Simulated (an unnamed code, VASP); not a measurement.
# In32O49 (start site: O_i (4-fold void)) in two plane-wave programs

Aim: how closely do two programs agree when they are given the same cell, functional and k mesh? Of the first pair: The structure shown is the start of the unnamed-code relaxation below; VASP solves that cell, so the two are compared at the walk's first step.

Calculated with the unnamed code; plane waves, with VASP 6.6.1 beside it; r2SCAN.

**1. Set-up**

The cell holds 81 atoms: 32 In and 49 O. Cell: a = 11.607 Å, b = 11.607 Å, c = 11.607 Å, α = 56.7°, β = 56.7°, γ = 56.7°. It derives from In2O3 (In2O3 (R-3c)). Nearest the centre at fractional (0.233, 0.310, 0.176): O81 at 0.05 Å, In3 at 1.89 Å, O37 at 1.91 Å, O33 at 1.93 Å, O34 at 1.98 Å, In1 at 2.46 Å, In12 at 2.53 Å, In6 at 2.73 Å.

**2. The unnamed code: relaxation, r2SCAN**

The unnamed code runs on its PAW soft_1 files.

The two programs are compared at the cell with which this relaxation starts, whose forces are those of its first step.

Contents of input.yaml:

```yaml
crystal:
  lattice:
    - [5.50869548, 3.18044685, 9.70899349]
    - [-5.50869548, 3.18044685, 9.70899349]
    - [0.0, -6.36089361, 9.70899352]
  atoms:
    - { symbol: In, position: [0.32146711, 0.32146711, 0.32146711] }
    - { symbol: In, position: [0.42853289, 0.42853289, 0.42853289] }
    - { symbol: In, position: [0.17853289, 0.17853289, 0.17853289] }
    - { symbol: In, position: [0.07146711, 0.07146711, 0.07146711] }
    - { symbol: O, position: [0.02329444, 0.375, 0.22670556] }
    - { symbol: O, position: [0.375, 0.22670556, 0.02329444] }
    - { symbol: O, position: [0.22670556, 0.02329444, 0.375] }
    - { symbol: O, position: [0.47670556, 0.125, 0.27329444] }
    - { symbol: O, position: [0.27329444, 0.47670556, 0.125] }
    - { symbol: O, position: [0.125, 0.27329444, 0.47670556] }
    - { symbol: In, position: [0.32146711, 0.32146711, 0.82146711] }
    - { symbol: In, position: [0.42853289, 0.42853289, 0.92853289] }
    - { symbol: In, position: [0.17853289, 0.17853289, 0.67853289] }
    - { symbol: In, position: [0.07146711, 0.07146711, 0.57146711] }
    - { symbol: O, position: [0.02329444, 0.375, 0.72670556] }
    - { symbol: O, position: [0.375, 0.22670556, 0.52329444] }
    - { symbol: O, position: [0.22670556, 0.02329444, 0.875] }
    - { symbol: O, position: [0.47670556, 0.125, 0.77329444] }
    - { symbol: O, position: [0.27329444, 0.47670556, 0.625] }
    - { symbol: O, position: [0.125, 0.27329444, 0.97670556] }
    - { symbol: In, position: [0.32146711, 0.82146711, 0.32146711] }
    - { symbol: In, position: [0.42853289, 0.92853289, 0.42853289] }
    - { symbol: In, position: [0.17853289, 0.67853289, 0.17853289] }
    - { symbol: In, position: [0.07146711, 0.57146711, 0.07146711] }
    - { symbol: O, position: [0.02329444, 0.875, 0.22670556] }
    - { symbol: O, position: [0.375, 0.72670556, 0.02329444] }
    - { symbol: O, position: [0.22670556, 0.52329444, 0.375] }
    - { symbol: O, position: [0.47670556, 0.625, 0.27329444] }
    - { symbol: O, position: [0.27329444, 0.97670556, 0.125] }
    - { symbol: O, position: [0.125, 0.77329444, 0.47670556] }
    - { symbol: In, position: [0.32146711, 0.82146711, 0.82146711] }
    - { symbol: In, position: [0.42853289, 0.92853289, 0.92853289] }
    - { symbol: In, position: [0.17853289, 0.67853289, 0.67853289] }
    - { symbol: In, position: [0.07146711, 0.57146711, 0.57146711] }
    - { symbol: O, position: [0.02329444, 0.875, 0.72670556] }
    - { symbol: O, position: [0.375, 0.72670556, 0.52329444] }
    - { symbol: O, position: [0.22670556, 0.52329444, 0.875] }
    - { symbol: O, position: [0.47670556, 0.625, 0.77329444] }
    - { symbol: O, position: [0.27329444, 0.97670556, 0.625] }
    - { symbol: O, position: [0.125, 0.77329444, 0.97670556] }
    - { symbol: In, position: [0.82146711, 0.32146711, 0.32146711] }
    - { symbol: In, position: [0.92853289, 0.42853289, 0.42853289] }
    - { symbol: In, position: [0.67853289, 0.17853289, 0.17853289] }
    - { symbol: In, position: [0.57146711, 0.07146711, 0.07146711] }
    - { symbol: O, position: [0.52329444, 0.375, 0.22670556] }
    - { symbol: O, position: [0.875, 0.22670556, 0.02329444] }
    - { symbol: O, position: [0.72670556, 0.02329444, 0.375] }
    - { symbol: O, position: [0.97670556, 0.125, 0.27329444] }
    - { symbol: O, position: [0.77329444, 0.47670556, 0.125] }
    - { symbol: O, position: [0.625, 0.27329444, 0.47670556] }
    - { symbol: In, position: [0.82146711, 0.32146711, 0.82146711] }
    - { symbol: In, position: [0.92853289, 0.42853289, 0.92853289] }
    - { symbol: In, position: [0.67853289, 0.17853289, 0.67853289] }
    - { symbol: In, position: [0.57146711, 0.07146711, 0.57146711] }
    - { symbol: O, position: [0.52329444, 0.375, 0.72670556] }
    - { symbol: O, position: [0.875, 0.22670556, 0.52329444] }
    - { symbol: O, position: [0.72670556, 0.02329444, 0.875] }
    - { symbol: O, position: [0.97670556, 0.125, 0.77329444] }
    - { symbol: O, position: [0.77329444, 0.47670556, 0.625] }
    - { symbol: O, position: [0.625, 0.27329444, 0.97670556] }
    - { symbol: In, position: [0.82146711, 0.82146711, 0.32146711] }
    - { symbol: In, position: [0.92853289, 0.92853289, 0.42853289] }
    - { symbol: In, position: [0.67853289, 0.67853289, 0.17853289] }
    - { symbol: In, position: [0.57146711, 0.57146711, 0.07146711] }
    - { symbol: O, position: [0.52329444, 0.875, 0.22670556] }
    - { symbol: O, position: [0.875, 0.72670556, 0.02329444] }
    - { symbol: O, position: [0.72670556, 0.52329444, 0.375] }
    - { symbol: O, position: [0.97670556, 0.625, 0.27329444] }
    - { symbol: O, position: [0.77329444, 0.97670556, 0.125] }
    - { symbol: O, position: [0.625, 0.77329444, 0.47670556] }
    - { symbol: In, position: [0.82146711, 0.82146711, 0.82146711] }
    - { symbol: In, position: [0.92853289, 0.92853289, 0.92853289] }
    - { symbol: In, position: [0.67853289, 0.67853289, 0.67853289] }
    - { symbol: In, position: [0.57146711, 0.57146711, 0.57146711] }
    - { symbol: O, position: [0.52329444, 0.875, 0.72670556] }
    - { symbol: O, position: [0.875, 0.72670556, 0.52329444] }
    - { symbol: O, position: [0.72670556, 0.52329444, 0.875] }
    - { symbol: O, position: [0.97670556, 0.625, 0.77329444] }
    - { symbol: O, position: [0.77329444, 0.97670556, 0.625] }
    - { symbol: O, position: [0.625, 0.77329444, 0.97670556] }
    - { symbol: O, position: [0.232823, 0.310221, 0.176441] }
  host:
    repeats: [2, 2, 2]
    atoms:
      - { symbol: In, position: [0.64293421, 0.64293421, 0.64293421] }
      - { symbol: In, position: [0.85706579, 0.85706579, 0.85706579] }
      # ... 8 more atoms of the perfect host
basis:
  ecutwfc: 500
  xc_grid: 2
hamiltonian:
  xc: r2scan
  pseudopotentials: { kind: paw, paw: { folder: soft_1 } }
kpoints:
  mp_grid: { grid: [1, 1, 1], shift: [0.25, 0.25, 0.25] }
scf:
  occupations: { method: fixed }
  max_iter: 100
output:
  forces: true
  charged_corrections:
    epsilon: [5.22, 5.22, 4.98]
    static_epsilon: [12.14, 12.14, 15.15]
    defect_position: [0.232823, 0.310221, 0.176441]
relax:
  f_tol: 0.02
  max_steps: 80
  random_displacement: { amplitude: 0.05, seed: 6134 }
checkpoint:
  write: "../q0.relax.run"
  compress: false
  write_wavefunctions: true
  write_every: 100000
```

Started as:

```
$ dft run input.yaml --threads 10 --pin off --max-ram 37683MiB --backend cuda --events-out ev --progress --plain --runs-dir out
```

Numbers of over 12 decimals in the logs are rounded to 6 here.

What it wrote:

```text
Engine: dft, x86_64-unknown-linux-gnu
Pseudopotentials: kind: paw
Pseudopotential: In, paw, valence charge 13, recommended cutoff 500 eV (meta_gga), soft_1/In.paw
Pseudopotential: O, paw, valence charge 6, recommended cutoff 500 eV (meta_gga), soft_1/O.paw
Functional definition: r2SCAN
  parameter k0 = 0.174
  parameter k1 = 0.065
  parameter a1 = 4.9479
  exchange = r2scan_x(k0 = k0, k1 = k1, a1 = a1)
  correlation = r2scan_c
device memory: the entry about to start is reckoned to put 5.9 GiB on a device that reports 78.6 GiB free
GPU FFT provider: cuFFT
GPU libraries: cuBLAS 13.8.2, cuFFT 12.4.0, cuSOLVER 12.3.4
Crystal: 81 atoms, lattice volume = 1020.616 Å³
Basis set: ecut = 500 eV, 25859 PW (Γ), exchange–correlation on 180×180×180 points (8 copies of the dense FFT grid, shifted against one another)
Bands: 436, of which v1, the nominal top of the filled ones, is band 355 counted from 1 (354 counted from 0)
Symmetry: 1 space group operations
k-points: 1
Non-local potential: In, projectors of the file, l = 0: 2, l = 1: 2, l = 2: 2, l = 3: 1
Non-local potential: O, projectors of the file, l = 0: 2, l = 1: 2, l = 2: 1
PAW form: soft (Blöchl's): semilocal exchange-correlation on the pseudo side does not see the compensation charge
PAW frozen core: In, regenerated for the run's functional (the file was generated under x = pbe(κ = 0.804, μ = 0.219515), c = pbe(β = 0.066725))
PAW frozen core: O, regenerated for the run's functional (the file was generated under x = pbe(κ = 0.804, μ = 0.219515), c = pbe(β = 0.066725))
PAW one-centre angular grid: In, 590 points (default); XC on 160 Gauss nodes
PAW one-centre angular grid: O, 302 points (default); XC on 160 Gauss nodes
Initial density: superposition of atomic densities (chi_scale 0.1, normalization cell, long waves kept (reshape's long-wave potential 0.29 eV rms))
Initial wavefunctions: pseudopotential atomic-orbital guess
GPU buffer pool allocated for 729000 grid points (all kernels)
GPU transforms: local potential and band sums: pruned to the plane-wave sphere, on 90×90×90
Functional: x = r2scan, c = r2scan; τ floored in thin density (d = 2e-4 eV/Å³)
SCF iter   1: F=—  HF=-207461.322249 eV  |F-HF|=—  |Δ(HF+E_count)|=         —  Δρ=8.35e-2  dr2=7.53e1  dr2_τ=4.44e0  ethr=3.10e-3  ⟨swp⟩=5.0  Hψ=1260  notcnv=0  defer=79
preconditioner: auto → Resta (q_TF=auto, 2.568 Å⁻¹)  ε∞=4.0  [insulator: Δε(μ)=0.779 eV  Ē_g=17.768 eV  n_scr=294 (ndim 8)  ℏωp=31.0 eV  f_vac=0.000  ε∞_Penn≈4.0]
SCF iter   2: F=—  HF=-207455.805798 eV  |F-HF|=—  |Δ(HF+E_count)|=    5.52e0  Δρ=5.78e-2  dr2=2.85e1  dr2_τ=2.96e0  ethr=3.10e-3  ⟨swp⟩=4.0  Hψ=982  notcnv=0  defer=79
SCF iter   3: F=—  HF=-207452.688528 eV  |F-HF|=—  |Δ(HF+E_count)|=    3.12e0  Δρ=2.97e-2  dr2=7.04e0  dr2_τ=8.23e-1  ethr=3.10e-3  ⟨swp⟩=4.0  Hψ=837  notcnv=0  defer=79
SCF iter   4: F=—  HF=-207452.136686 eV  |F-HF|=—  |Δ(HF+E_count)|=   5.52e-1  Δρ=1.04e-2  dr2=9.31e-1  dr2_τ=1.30e-1  ethr=9.91e-4  ⟨swp⟩=3.0  Hψ=832  notcnv=0  defer=79
SCF iter   5: F=—  HF=-207452.068730 eV  |F-HF|=—  |Δ(HF+E_count)|=   6.80e-2  Δρ=4.72e-3  dr2=1.86e-1  dr2_τ=1.90e-2  ethr=1.31e-4  ⟨swp⟩=3.0  Hψ=832  notcnv=0  defer=79
SCF iter   6: F=—  HF=-207452.086887 eV  |F-HF|=—  |Δ(HF+E_count)|=   1.82e-2  Δρ=2.75e-3  dr2=7.02e-2  dr2_τ=6.06e-3  ethr=2.62e-5  ⟨swp⟩=3.0  Hψ=719  notcnv=0  defer=79
SCF iter   7: F=—  HF=-207452.086600 eV  |F-HF|=—  |Δ(HF+E_count)|=   2.87e-4  Δρ=1.05e-3  dr2=1.13e-2  dr2_τ=9.79e-4  ethr=9.89e-6  ⟨swp⟩=3.0  Hψ=719  notcnv=0  defer=79
SCF iter   8: F=—  HF=-207452.089702 eV  |F-HF|=—  |Δ(HF+E_count)|=   3.10e-3  Δρ=4.20e-4  dr2=1.62e-3  dr2_τ=1.52e-4  ethr=1.59e-6  ⟨swp⟩=2.0  Hψ=718  notcnv=0  defer=79
SCF iter   9: F=—  HF=-207452.085220 eV  |F-HF|=—  |Δ(HF+E_count)|=   4.48e-3  Δρ=1.33e-4  dr2=1.58e-4  dr2_τ=1.55e-5  ethr=2.28e-7  ⟨swp⟩=2.0  Hψ=792  notcnv=0  defer=76
SCF iter  10: F=—  HF=-207452.085251 eV  |F-HF|=—  |Δ(HF+E_count)|=   3.03e-5  Δρ=5.36e-5  dr2=2.67e-5  dr2_τ=2.70e-6  ethr=2.22e-8  ⟨swp⟩=2.0  Hψ=716  notcnv=0  defer=76
SCF iter  11: F=—  HF=-207452.085255 eV  |F-HF|=—  |Δ(HF+E_count)|=   3.84e-6  Δρ=3.34e-5  dr2=1.02e-5  dr2_τ=1.34e-6  ethr=1.41e-9  ⟨swp⟩=4.0  Hψ=1296  notcnv=0
SCF iter  12: F=-207452.085254 eV  HF=-207452.085254 eV  |F-HF|=1.20e-7  |Δ(HF+E_count)|=   5.08e-7  Δρ=8.02e-6  dr2=5.33e-7  dr2_τ=4.44e-8  ethr=1.41e-9  ⟨swp⟩=4.0  Hψ=1152  notcnv=0
SCF 1 converged in 12 iterations: F = -207452.085254 eV  dr2 = 5.33e-7
  greatest PAW one-centre occupation: 0.990 electrons in one spin orbital (limit 2), on the In atom at site 23 (counted from 0), in its partial waves of l = 2
relax step   1: F+E_penalty+E_count = -207452.08525417 eV  Δ(F+E_penalty+E_count) = +0.000e0 eV  max|allowed force component| = 5.090e0 eV/Å  Δτ_max = 0.0000 Å  (12 SCF iters, dr2 threshold 1.00e-5 eV, accepted)
[...]
--- Relaxed structure (12 steps of the walk, 12 accepted, 0 SCFs on fresh bases) ---
  F+E_penalty+E_count = -207457.19404392 eV   max|allowed force component| = 1.523e-2 eV/Å
  atoms:
    - { symbol: In, position: [0.320832, 0.322692, 0.319223] }
    - { symbol: In, position: [0.428385, 0.427223, 0.428420] }
    - { symbol: In, position: [0.190046, 0.164268, 0.174479] }
    - { symbol: In, position: [0.073663, 0.069015, 0.069519] }
    - { symbol: O, position: [-0.00692246, 0.413143, 0.166195] }
    - { symbol: O, position: [0.379756, 0.224094, 0.020309] }
    - { symbol: O, position: [0.231810, 0.015518, 0.376447] }
    - { symbol: O, position: [0.476429, 0.125189, 0.272872] }
    - { symbol: O, position: [0.280215, 0.484026, 0.118680] }
    - { symbol: O, position: [0.127192, 0.273110, 0.483523] }
    - { symbol: In, position: [0.325412, 0.321201, 0.819512] }
    - { symbol: In, position: [0.432911, 0.427431, 0.926936] }
    - { symbol: In, position: [0.181884, 0.178111, 0.678941] }
    - { symbol: In, position: [0.075224, 0.073059, 0.567728] }
    - { symbol: O, position: [0.025813, 0.374068, 0.729130] }
    - { symbol: O, position: [0.378217, 0.225504, 0.522344] }
    - { symbol: O, position: [0.230420, 0.021508, 0.873890] }
    - { symbol: O, position: [0.480078, 0.123534, 0.772798] }
    - { symbol: O, position: [0.275589, 0.476266, 0.624808] }
    - { symbol: O, position: [0.133666, 0.264617, 0.972292] }
    - { symbol: In, position: [0.326855, 0.814953, 0.323740] }
    - { symbol: In, position: [0.431455, 0.926728, 0.428136] }
    - { symbol: In, position: [0.182861, 0.679598, 0.178803] }
    - { symbol: In, position: [0.078036, 0.584296, 0.062414] }
    - { symbol: O, position: [0.025250, 0.874318, 0.227140] }
    - { symbol: O, position: [0.378477, 0.727119, 0.021992] }
    - { symbol: O, position: [0.226741, 0.523044, 0.376117] }
    - { symbol: O, position: [0.480711, 0.621292, 0.274425] }
    - { symbol: O, position: [0.276996, 0.967628, 0.127027] }
    - { symbol: O, position: [0.127291, 0.771306, 0.477120] }
    - { symbol: In, position: [0.325139, 0.821389, 0.819545] }
    - { symbol: In, position: [0.432848, 0.927192, 0.927245] }
    - { symbol: In, position: [0.180857, 0.678909, 0.677953] }
    - { symbol: In, position: [0.072735, 0.570429, 0.573781] }
    - { symbol: O, position: [0.026367, 0.876450, 0.724385] }
    - { symbol: O, position: [0.378936, 0.723487, 0.523851] }
    - { symbol: O, position: [0.232106, 0.524564, 0.872589] }
    - { symbol: O, position: [0.479627, 0.625080, 0.772288] }
    - { symbol: O, position: [0.276389, 0.975673, 0.623922] }
    - { symbol: O, position: [0.125348, 0.781010, 0.975438] }
    - { symbol: In, position: [0.816721, 0.319011, 0.323601] }
    - { symbol: In, position: [0.928879, 0.429530, 0.435599] }
    - { symbol: In, position: [0.678577, 0.178176, 0.179632] }
    - { symbol: In, position: [0.574382, 0.069685, 0.071567] }
[...]
- { symbol: In, position: [0.823987, 0.321316, 0.823939] }
    - { symbol: In, position: [0.933153, 0.425865, 0.931448] }
    - { symbol: In, position: [0.681470, 0.177985, 0.678012] }
    - { symbol: In, position: [0.573775, 0.070469, 0.571261] }
[...]
- { symbol: In, position: [0.824371, 0.820843, 0.320499] }
    - { symbol: In, position: [0.931888, 0.927752, 0.428022] }
    - { symbol: In, position: [0.684680, 0.675499, 0.177198] }
    - { symbol: In, position: [0.573411, 0.570448, 0.070498] }
[...]
- { symbol: O, position: [0.628529, 0.772425, 0.475570] }
    - { symbol: In, position: [0.824275, 0.821817, 0.820955] }
    - { symbol: In, position: [0.928637, 0.933608, 0.925586] }
    - { symbol: In, position: [0.681146, 0.678126, 0.678586] }
    - { symbol: In, position: [0.574432, 0.570594, 0.570921] }
    - { symbol: O, position: [0.526678, 0.874285, 0.725745] }
    - { symbol: O, position: [0.877823, 0.725468, 0.522756] }
    - { symbol: O, position: [0.730049, 0.523038, 0.874174] }
    - { symbol: O, position: [0.979501, 0.623381, 0.775921] }
    - { symbol: O, position: [0.776803, 0.976162, 0.623886] }
    - { symbol: O, position: [0.628484, 0.772852, 0.976018] }
    - { symbol: O, position: [0.085918, 0.336120, 0.258584] }
```

Elapsed: 16 s, on 1 × NVIDIA H100 80GB HBM3 with 10 threads of AMD EPYC 7R13 (Zen 3), shared host; peak memory 2.1 GiB.

Reading the cycles: dr2 is the Hartree energy of the density residual (eV), the measure of convergence; HF is the Harris–Foulkes estimate of the energy, which meets the free energy F at convergence.

(Part 1 of 2 ends here.)

[Lines on the potential files, build, host, timing and source positions are cut from VASP's logs without a mark.]

[Logs are printed without paths, hosts, clocks, repeated set-up lines and the standing remarks that a program may print on its own settings, such as how far it seeks lower states.]

[Hosts, paths, dates, database ids (printed as entryN), source tags and the programs' standing remarks are cut or masked in the printed files.]

[VASP runs that did not converge can be left out without a line of their own.]
